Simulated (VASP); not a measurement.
# TaRu (Pm-3m) in VASP: notebook

The runs below take TaRu through relaxation of cell and atoms, single point, with r2SCAN.

Program: VASP 6.6.1. These are calculated values, not measurements. Logs are shortened: lines on timing, memory, paths and dates and some standing lists are left out, and cuts for length are marked.

## Step 1: The cell of the first run

The structure is cubic, space group Pm-3m (No. 221). Conventional cell: a = 3.229 Å, b = 3.229 Å, c = 3.229 Å, α = 90.00°, β = 90.00°, γ = 90.00°. Within 3.7 Å of Ta (site symmetry m-3m) lie 8 Ru at 2.80 Å and 6 Ta at 3.23 Å. Ru (site symmetry m-3m) has 8 Ta at 2.80 Å and 6 Ru at 3.23 Å within 3.7 Å.

## Step 2: Relaxation of cell and atoms, r2SCAN

POSCAR

```
TaRu
1.0
    3.2289390200      0.0000000000      0.0000000000
    0.0000000000      3.2289390200      0.0000000000
    0.0000000000      0.0000000000      3.2289390200
Ta Ru
1 1
Direct
    0.5000000000      0.5000000000      0.5000000000
    0.0000000000      0.0000000000      0.0000000000
```

INCAR.step1

```
PREC = Accurate ; ENCUT = 600
ISMEAR = -1 ; SIGMA = 0.05
LREAL = False ; LASPH = True
NELM = 100 ; GGA = PE
ALGO = Normal ; EDIFF = 1E-4
LWAVE = True ; LCHARG = False
```

INCAR.step2

```
PREC = Accurate ; ENCUT = 600
EDIFF = 1E-6 ; ISMEAR = -1
SIGMA = 0.05 ; LREAL = False
LASPH = True ; NELM = 100
ALGO = Normal ; ISIF = 3
LWAVE = False ; LCHARG = False
METAGGA = R2SCAN ; LMIXTAU = True
IBRION = 2 ; NSW = 100
EDIFFG = -0.005 ; ISTART = 1
```

KPOINTS

```
Automatic mesh
0
Gamma
  10 10 10
```

Potentials or basis: VASP PAW PBE potentials, release 64 (Ta_pv, Ru_pv).

On the command line:

```
> cat potpaw_PBE.64/Ta_pv/POTCAR potpaw_PBE.64/Ru_pv/POTCAR > POTCAR
> cp INCAR.step1 INCAR
> mpirun -np 1 vasp_std > vasp.out
> cp INCAR.step2 INCAR
> mpirun -np 1 vasp_std > vasp.out
```

OUTCAR:

```text
PREC = Accurate
   ENCUT = 600
   EDIFF = 1E-6
   ISMEAR = -1
   LREAL = False
   LASPH = True
   NELM = 100
   ISIF = 3
   METAGGA = R2SCAN
   IBRION = 2
   NSW = 100
   EDIFFG = -0.005
   ISTART = 1

 ion  position               nearest neighbor table
   1  0.500  0.500  0.500-   2 2.80   2 2.80   2 2.80   2 2.80   2 2.80   2 2.80   2 2.80   2 2.80

   2  0.000  0.000  0.000-   1 2.80   1 2.80   1 2.80   1 2.80   1 2.80   1 2.80   1 2.80   1 2.80

  LATTYP: Found a simple cubic cell.
 ALAT       =     3.2289390200

  Lattice vectors:

 A1 = (   3.2289390200,   0.0000000000,   0.0000000000)
 A2 = (   0.0000000000,   3.2289390200,   0.0000000000)
 A3 = (   0.0000000000,   0.0000000000,   3.2289390200)

Analysis of symmetry for initial positions (statically):
=====================================================================
 Subroutine PRICEL returns:
 Original cell was already a primitive cell.

 Routine SETGRP: Setting up the symmetry group for a
 simple cubic supercell.

 Subroutine GETGRP returns: Found 48 space group operations
 (whereof 48 operations were pure point group operations)
 out of a pool of 48 trial point group operations.

The static configuration has the point symmetry O_h .

Analysis of symmetry for dynamics (positions and initial velocities):
=====================================================================
 Subroutine PRICEL returns:
 Original cell was already a primitive cell.

 Routine SETGRP: Setting up the symmetry group for a
 simple cubic supercell.

 Subroutine GETGRP returns: Found 48 space group operations
 (whereof 48 operations were pure point group operations)
 out of a pool of 48 trial point group operations.

The dynamic configuration has the point symmetry O_h .

 Subroutine INISYM returns: Found 48 space group operations
 (whereof 48 operations are pure point group operations),
 and found     1 'primitive' translations

----------------------------------------------------------------------------------------

                                     Primitive cell

  volume of cell :      33.6651

  direct lattice vectors                    reciprocal lattice vectors
     3.228939020  0.000000000  0.000000000     0.309699252  0.000000000  0.000000000
     0.000000000  3.228939020  0.000000000     0.000000000  0.309699252  0.000000000
     0.000000000  0.000000000  3.228939020     0.000000000  0.000000000  0.309699252

  length of vectors
     3.228939020  3.228939020  3.228939020     0.309699252  0.309699252  0.309699252

  position of ions in fractional coordinates (direct lattice)
     0.500000000  0.500000000  0.500000000
     0.000000000  0.000000000  0.000000000

  ion indices of the primitive-cell ions
   primitive index   ion index
                 1           1
                 2           2

----------------------------------------------------------------------------------------

 KPOINTS: Automatic mesh

Automatic generation of k-mesh.
 Grid dimensions read from file:
 generate k-points for:   10   10   10

 Generating k-lattice:

  Cartesian coordinates                     Fractional coordinates (reciprocal lattice)
     0.030969925  0.000000000  0.000000000     0.100000000  0.000000000  0.000000000
     0.000000000  0.030969925  0.000000000     0.000000000  0.100000000  0.000000000
     0.000000000  0.000000000  0.030969925     0.000000000  0.000000000  0.100000000

  Length of vectors
     0.030969925  0.030969925  0.030969925

  Shift w.r.t. Gamma in fractional coordinates (k-lattice)
     0.000000000  0.000000000  0.000000000

 Subroutine IBZKPT returns following result:
 ===========================================

 Found     56 irreducible k-points:

 Following reciprocal coordinates:
            Coordinates               Weight
  0.000000  0.000000  0.000000      1.000000
  0.100000  0.000000  0.000000      6.000000
  0.200000  0.000000  0.000000      6.000000
  0.300000  0.000000  0.000000      6.000000
  0.400000  0.000000  0.000000      6.000000
  0.500000  0.000000  0.000000      3.000000
[... 16 lines left out ...]
  0.200000  0.100000  0.100000     24.000000
  0.300000  0.100000  0.100000     24.000000
 [... further k-points ...]
   k-points           NKPTS =     56   k-points in BZ     NKDIM =     56   number of bands    NBANDS=     16
   number of dos      NEDOS =    301   number of ions     NIONS =      2
   total plane-waves  NPLWV =  21952
   dimension x,y,z NGX =    28 NGY =   28 NGZ =   28
   dimension x,y,z NGXF=    56 NGYF=   56 NGZF=   56
   ions per type =               1   1
   NGX,Y,Z   is equivalent  to a cutoff of  14.42, 14.42, 14.42 a.u.
   NGXF,Y,Z  is equivalent  to a cutoff of  28.83, 28.83, 28.83 a.u.
 SYSTEM =  unknown system
   PREC   = accura    normal or accurate (medium, high low for compatibility)
   ISTART =      1    job   : 0-new  1-cont  2-samecut
   ICHARG =      0    charge: 1-file 2-atom 10-const
   ISPIN  =      1    spin polarized calculation?
   LNONCOLLINEAR =      F non collinear calculations
   LSORBIT =      F    spin-orbit coupling
   LASPH  =      T    aspherical Exc in radial PAW
   ENCUT  =  600.0 eV  44.10 Ry    6.64 a.u.   6.45  6.45  6.45*2*pi/ulx,y,z
   NELM   =    100;   NELMIN=  2; NELMDL=  0     # of ELM steps
   EDIFF  = 0.1E-05   stopping-criterion for ELM
   LREAL  =      F    real-space projection
   EDIFFG = -.5E-02   stopping-criterion for IOM
   NSW    =    100    number of steps for IOM
   IBRION =      2    ionic relax: 0-MD 1-quasi-New 2-CG
   NFREE  =      1    steps in history (QN), initial steepest desc. (CG)
   ISIF   =      3    stress and relaxation
   ISYM   =      2    0-nonsym 1-usesym 2-fastsym
   POTIM  = 0.5000    time-step for ionic-motion
   TEBEG  =    0.0;   TEEND  =   0.0 temperature during run
   PSTRESS=    0.0 pullay stress
   NELECT =      25.0000    total number of electrons
   NUPDOWN=      -1.0000    fix difference up-down
   EMIN   =  10.00;   EMAX   =-10.00  energy-range for DOS
   EFERMI =   0.00;   METHOD = LEGACY
   ISMEAR =    -1;   SIGMA  =   0.05  broadening in eV -4-tet -1-fermi 0-gaus
   EFERMI_NEDOS =   21; number of points for ismear=-14 and -15
   IALGO  =     38    algorithm
   IMIX   =      4    mixing-type and parameters
     AMIX     =   0.40;   BMIX     =  1.00
     AMIX_MAG =   1.60;   BMIX_MAG =  1.00
  volume/ion in A,a.u.               =      16.83       113.59
  Fermi-wavevector in a.u.,A,eV,Ry     =   1.482501  2.801521 29.903009  2.197809
  Thomas-Fermi vector in A             =   2.596279
   LORBIT       =      0    0 simple, 1 ext, 2 COOP (PROOUT), +10 PAW based schemes
   METAGGA = R2SCAN    functional components
   LHFCALC =     F    Hartree Fock is set to
   AEXX    =    0.0000 exact exchange contribution
   IVDW    =     0    specifies the selected vdW correction
   LEPSILON=     F    determine dielectric tensor
   LRPA    =     F    only Hartree local field effects (RPA)
 conjugate gradient relaxation of ions
 non-spin polarized calculation
  energy-cutoff  :      600.00
  volume of cell :       33.67
 maximum number of plane-waves:      1141
 NGX is ok and might be reduce to    28
   NGX = 13   NGY = 13   NGZ = 13

--------------------------------------- Ionic step        1  -------------------------------------------

 number of electron      25.0000003 magnetization

 Free energy of the ion-electron system (eV)
  ---------------------------------------------------
  ext. energy  EPLUGINS =         0.00000000
  ---------------------------------------------------
  free energy    TOTEN  =       -74.53575689 eV

  energy without entropy =      -74.51044268  energy(sigma->0) =      -74.52309978

------------------------ aborting loop because EDIFF is reached ----------------------------------------

  FORCE on cell =-STRESS in cart. coord.  units (eV):
  Direction    XX          YY          ZZ          XY          YZ          ZX
  --------------------------------------------------------------------------------------
  -------------------------------------------------------------------------------------
  Total       -3.2203326     -3.2203326     -3.2203326     -0.0000000      0.0000000      0.0000000
  in kB     -153.2610465   -153.2610465   -153.2610465     -0.0000000      0.0000000      0.0000000
  external PRESSURE =    -153.2610465 kB  Pullay stress =       0.0000000 kB
[... 23 lines left out ...]
--------------------------------------- Ionic step        2  -------------------------------------------

 number of electron      25.0000001 magnetization

 E-fermi :  12.1912     XC(G=0): -15.6637

 val. band max:       12.1735342782   @ k =   0.4000   0.2000   0.0000
 cond. band min:      12.1947235717   @ k =   0.3000   0.2000   0.1000
 fundamental gap:      0.0211892935
 Fermi energy:        12.1912072331

 k-point     1 :       0.0000    0.0000    0.0000
  band No.  band energies     occupation
      1     -32.9714      2.00000
      2     -32.9714      2.00000
      3     -32.9714      2.00000
      4     -23.8339      2.00000
      5     -23.8339      2.00000
      6     -23.8339      2.00000
[... 433 lines left out ...]
      3     -32.9600      2.00000
      4     -24.2941      2.00000
      5     -23.9064      2.00000
      6     -23.8964      2.00000
[... 8 lines left out ...]
     15      13.4883      0.00000
     16      14.0644      0.00000

 [... further k-points ...]

------------------------ aborting loop because EDIFF is reached ----------------------------------------

  FORCE on cell =-STRESS in cart. coord.  units (eV):
  Direction    XX          YY          ZZ          XY          YZ          ZX
  --------------------------------------------------------------------------------------
  -------------------------------------------------------------------------------------
  Total       11.4007652     11.4007652     11.4007652     -0.0000000     -0.0000000     -0.0000000
  in kB      691.5416405    691.5416405    691.5416405     -0.0000000     -0.0000000     -0.0000000
  external PRESSURE =     691.5416405 kB  Pullay stress =       0.0000000 kB
[... 167 lines left out ...]
--------------------------------------- Ionic step        7  -------------------------------------------

 number of electron      24.9999997 magnetization

 Free energy of the ion-electron system (eV)
  ---------------------------------------------------
  ext. energy  EPLUGINS =         0.00000000
  ---------------------------------------------------
  free energy    TOTEN  =       -74.64338382 eV

  energy without entropy =      -74.61966690  energy(sigma->0) =      -74.63152536

 E-fermi :   9.6258     XC(G=0): -14.5011

 val. band max:        9.6246666575   @ k =   0.5000   0.4000   0.4000
 cond. band min:       9.6352695141   @ k =   0.5000   0.4000   0.1000
 fundamental gap:      0.0106028566
 Fermi energy:         9.6257712248

 k-point     1 :       0.0000    0.0000    0.0000
  band No.  band energies     occupation
      1     -35.0813      2.00000
      2     -35.0813      2.00000
      3     -35.0813      2.00000
      4     -26.7338      2.00000
      5     -26.7338      2.00000
      6     -26.7338      2.00000
[... 433 lines left out ...]
      3     -35.0779      2.00000
      4     -26.9691      2.00000
      5     -26.7636      2.00000
      6     -26.7611      2.00000
[... 8 lines left out ...]
     15      10.7313      0.00000
     16      11.1054      0.00000

 [... further k-points ...]

------------------------ aborting loop because EDIFF is reached ----------------------------------------

  FORCE on cell =-STRESS in cart. coord.  units (eV):
  Direction    XX          YY          ZZ          XY          YZ          ZX
  --------------------------------------------------------------------------------------
  -------------------------------------------------------------------------------------
  Total        0.0002952      0.0002952      0.0002952      0.0000000      0.0000000     -0.0000000
  in kB        0.0149951      0.0149951      0.0149951      0.0000000      0.0000000     -0.0000000
  external PRESSURE =       0.0149951 kB  Pullay stress =       0.0000000 kB
[... 17 lines left out ...]
  FREE ENERGIE OF THE ION-ELECTRON SYSTEM (eV)
  ---------------------------------------------------
  free  energy   TOTEN  =       -74.6433838164 eV

  energy  without entropy=      -74.6196668979  energy(sigma->0) =      -74.63152536

 reached required accuracy - stopping structural energy minimisation
```

It took 10 min on 1 thread of Intel Xeon Platinum 8259CL at 2.50GHz (Skylake/Cascade Lake), shared host; peak memory 0.21 GiB.

Results:

| Quantity | Value |
| --- | --- |
| Free energy | -74.6434 eV |
| Relaxed volume | 15.77 Å³/atom |
| Relaxed cell | a = 3.160 Å, b = 3.160 Å, c = 3.160 Å, α = 90.00°, β = 90.00°, γ = 90.00° |
| Space group after relaxing (to 0.05 Å) | Pm-3m (No. 221) |
| Energy gained by relaxing | 53.8 meV/atom |
| Ionic steps | 7 |
| Pressure after relaxing | 0.0 GPa |

The path:
| step | energy change (eV) | largest force (eV/Å) | pressure (GPa) | volume (Å³) |
| --- | --- | --- | --- | --- |
| 1 | 0.0000 | 0.0000 | -15.33 | 33.67 |
| 2 | 0.8466 | 0.0000 | 69.15 | 26.41 |
| 3 | -0.1070 | 0.0000 | -1.26 | 31.70 |
| 4 | -0.1076 | 0.0000 | -0.27 | 31.58 |
| 5 | -0.1076 | 0.0000 | 0.10 | 31.54 |
| 6 | -0.1076 | 0.0000 | -0.25 | 31.57 |
| 7 | -0.1076 | 0.0000 | 0.00 | 31.55 |

Final structure:
```
Ta Ru
1.0
     3.15972    0.00000    0.00000
     0.00000    3.15972    0.00000
     0.00000    0.00000    3.15972
Ta Ru
1 1
Direct
  0.50000 0.50000 0.50000
  0.00000 0.00000 0.00000
```

Levels at points of the mesh, in eV from the Fermi level:
| k point | band 8 | band 9 | band 10 | band 11 | band 12 | band 13 | band 14 | band 15 | band 16 |
| --- | --- | --- | --- | --- | --- | --- | --- | --- | --- |
| (0.00, 0.00, 0.00) | -6.36 | -6.36 | -2.64 | -2.64 | -2.64 | 1.07 | 1.07 | 4.21 | 4.21 |
| (0.50, 0.00, 0.00) | -5.15 | -4.17 | -2.69 | -2.69 | -2.57 | -1.63 | -0.06 | -0.06 | 0.86 |
| (0.50, 0.50, 0.00) | -6.39 | -4.44 | -4.44 | -0.36 | 0.12 | 0.34 | 0.34 | 1.67 | 4.48 |
| (0.50, 0.50, 0.50) | -4.19 | -4.19 | -3.22 | -3.22 | -3.22 | -0.28 | -0.28 | 4.51 | 4.51 |

Caveat: the PAW data sets were made with another functional, which shifts forces and pressure a little; spin-orbit coupling is left out, which moves the levels of the heavy elements.

## Step 3: Single point, r2SCAN

This run uses another cell than the first one, of 15.71 Å³/atom, 0.933 times its volume.

POSCAR

```
TaRu
1.0
    3.1555455191      0.0000000000      0.0000000000
    0.0000000000      3.1555455191      0.0000000000
    0.0000000000      0.0000000000      3.1555455191
Ta Ru
1 1
Direct
    0.5000000000      0.5000000000      0.5000000000
    0.0000000000      0.0000000000      0.0000000000
```

INCAR.step1

```
ALGO = Normal
EDIFF = 1E-5
ENCUT = 660
GGA = PE
GGA_COMPAT = F
ISMEAR = -1
LASPH = T
LCHARG = F
LREAL = F
LWAVE = T
NBANDS = 22
NELM = 120
PREC = Accurate
SIGMA = 0.05
```

INCAR.step2

```
ALGO = Normal
EDIFF = 1E-6
ENCUT = 660
GGA_COMPAT = F
ISIF = 2
ISMEAR = -1
ISTART = 1
LASPH = T
LCHARG = T
LELF = T
LMIXTAU = T
LREAL = F
LVHAR = T
LWAVE = F
METAGGA = R2SCAN
NBANDS = 22
NELM = 120
PREC = Accurate
SIGMA = 0.05
```

KPOINTS

```
k-points
0
Gamma
  10 10 10
```

Potentials or basis: VASP PAW PBE potentials, release 64 (Ta_sv_GW, Ru_sv).

On the command line:

```
> cat potpaw_PBE.64/Ta_sv_GW/POTCAR potpaw_PBE.64/Ru_sv/POTCAR > POTCAR
> cp INCAR.step1 INCAR
> mpirun -np 1 vasp_std > vasp.out
> cp INCAR.step2 INCAR
> mpirun -np 1 vasp_std > vasp.out
```

Wall time 6.5 min (1 thread of AMD EPYC, shared host); peak memory 0.18 GiB.

The run converged. Its results:

```yaml
Free_energy: -77.2072 eV
Pressure: -0.3 GPa
```

Levels at points of the mesh, in eV from the Fermi level:
| k point | band 11 | band 12 | band 13 | band 14 | band 15 | band 16 | band 17 | band 18 |
| --- | --- | --- | --- | --- | --- | --- | --- | --- |
| (0.00, 0.00, 0.00) | -6.39 | -2.65 | -2.65 | -2.65 | 1.07 | 1.07 | 4.24 | 4.24 |
| (0.50, 0.00, 0.00) | -4.20 | -2.70 | -2.70 | -2.58 | -1.65 | -0.06 | -0.06 | 0.86 |
| (0.50, 0.50, 0.00) | -4.46 | -4.46 | -0.37 | 0.12 | 0.34 | 0.34 | 1.67 | 4.34 |
| (0.50, 0.50, 0.50) | -4.21 | -3.23 | -3.23 | -3.23 | -0.28 | -0.28 | 4.53 | 4.53 |

Caveat: the PAW data sets were made with another functional, which shifts forces and pressure a little; spin-orbit coupling is left out, which moves the levels of the heavy elements.

(Part 1 of 2 ends here.)
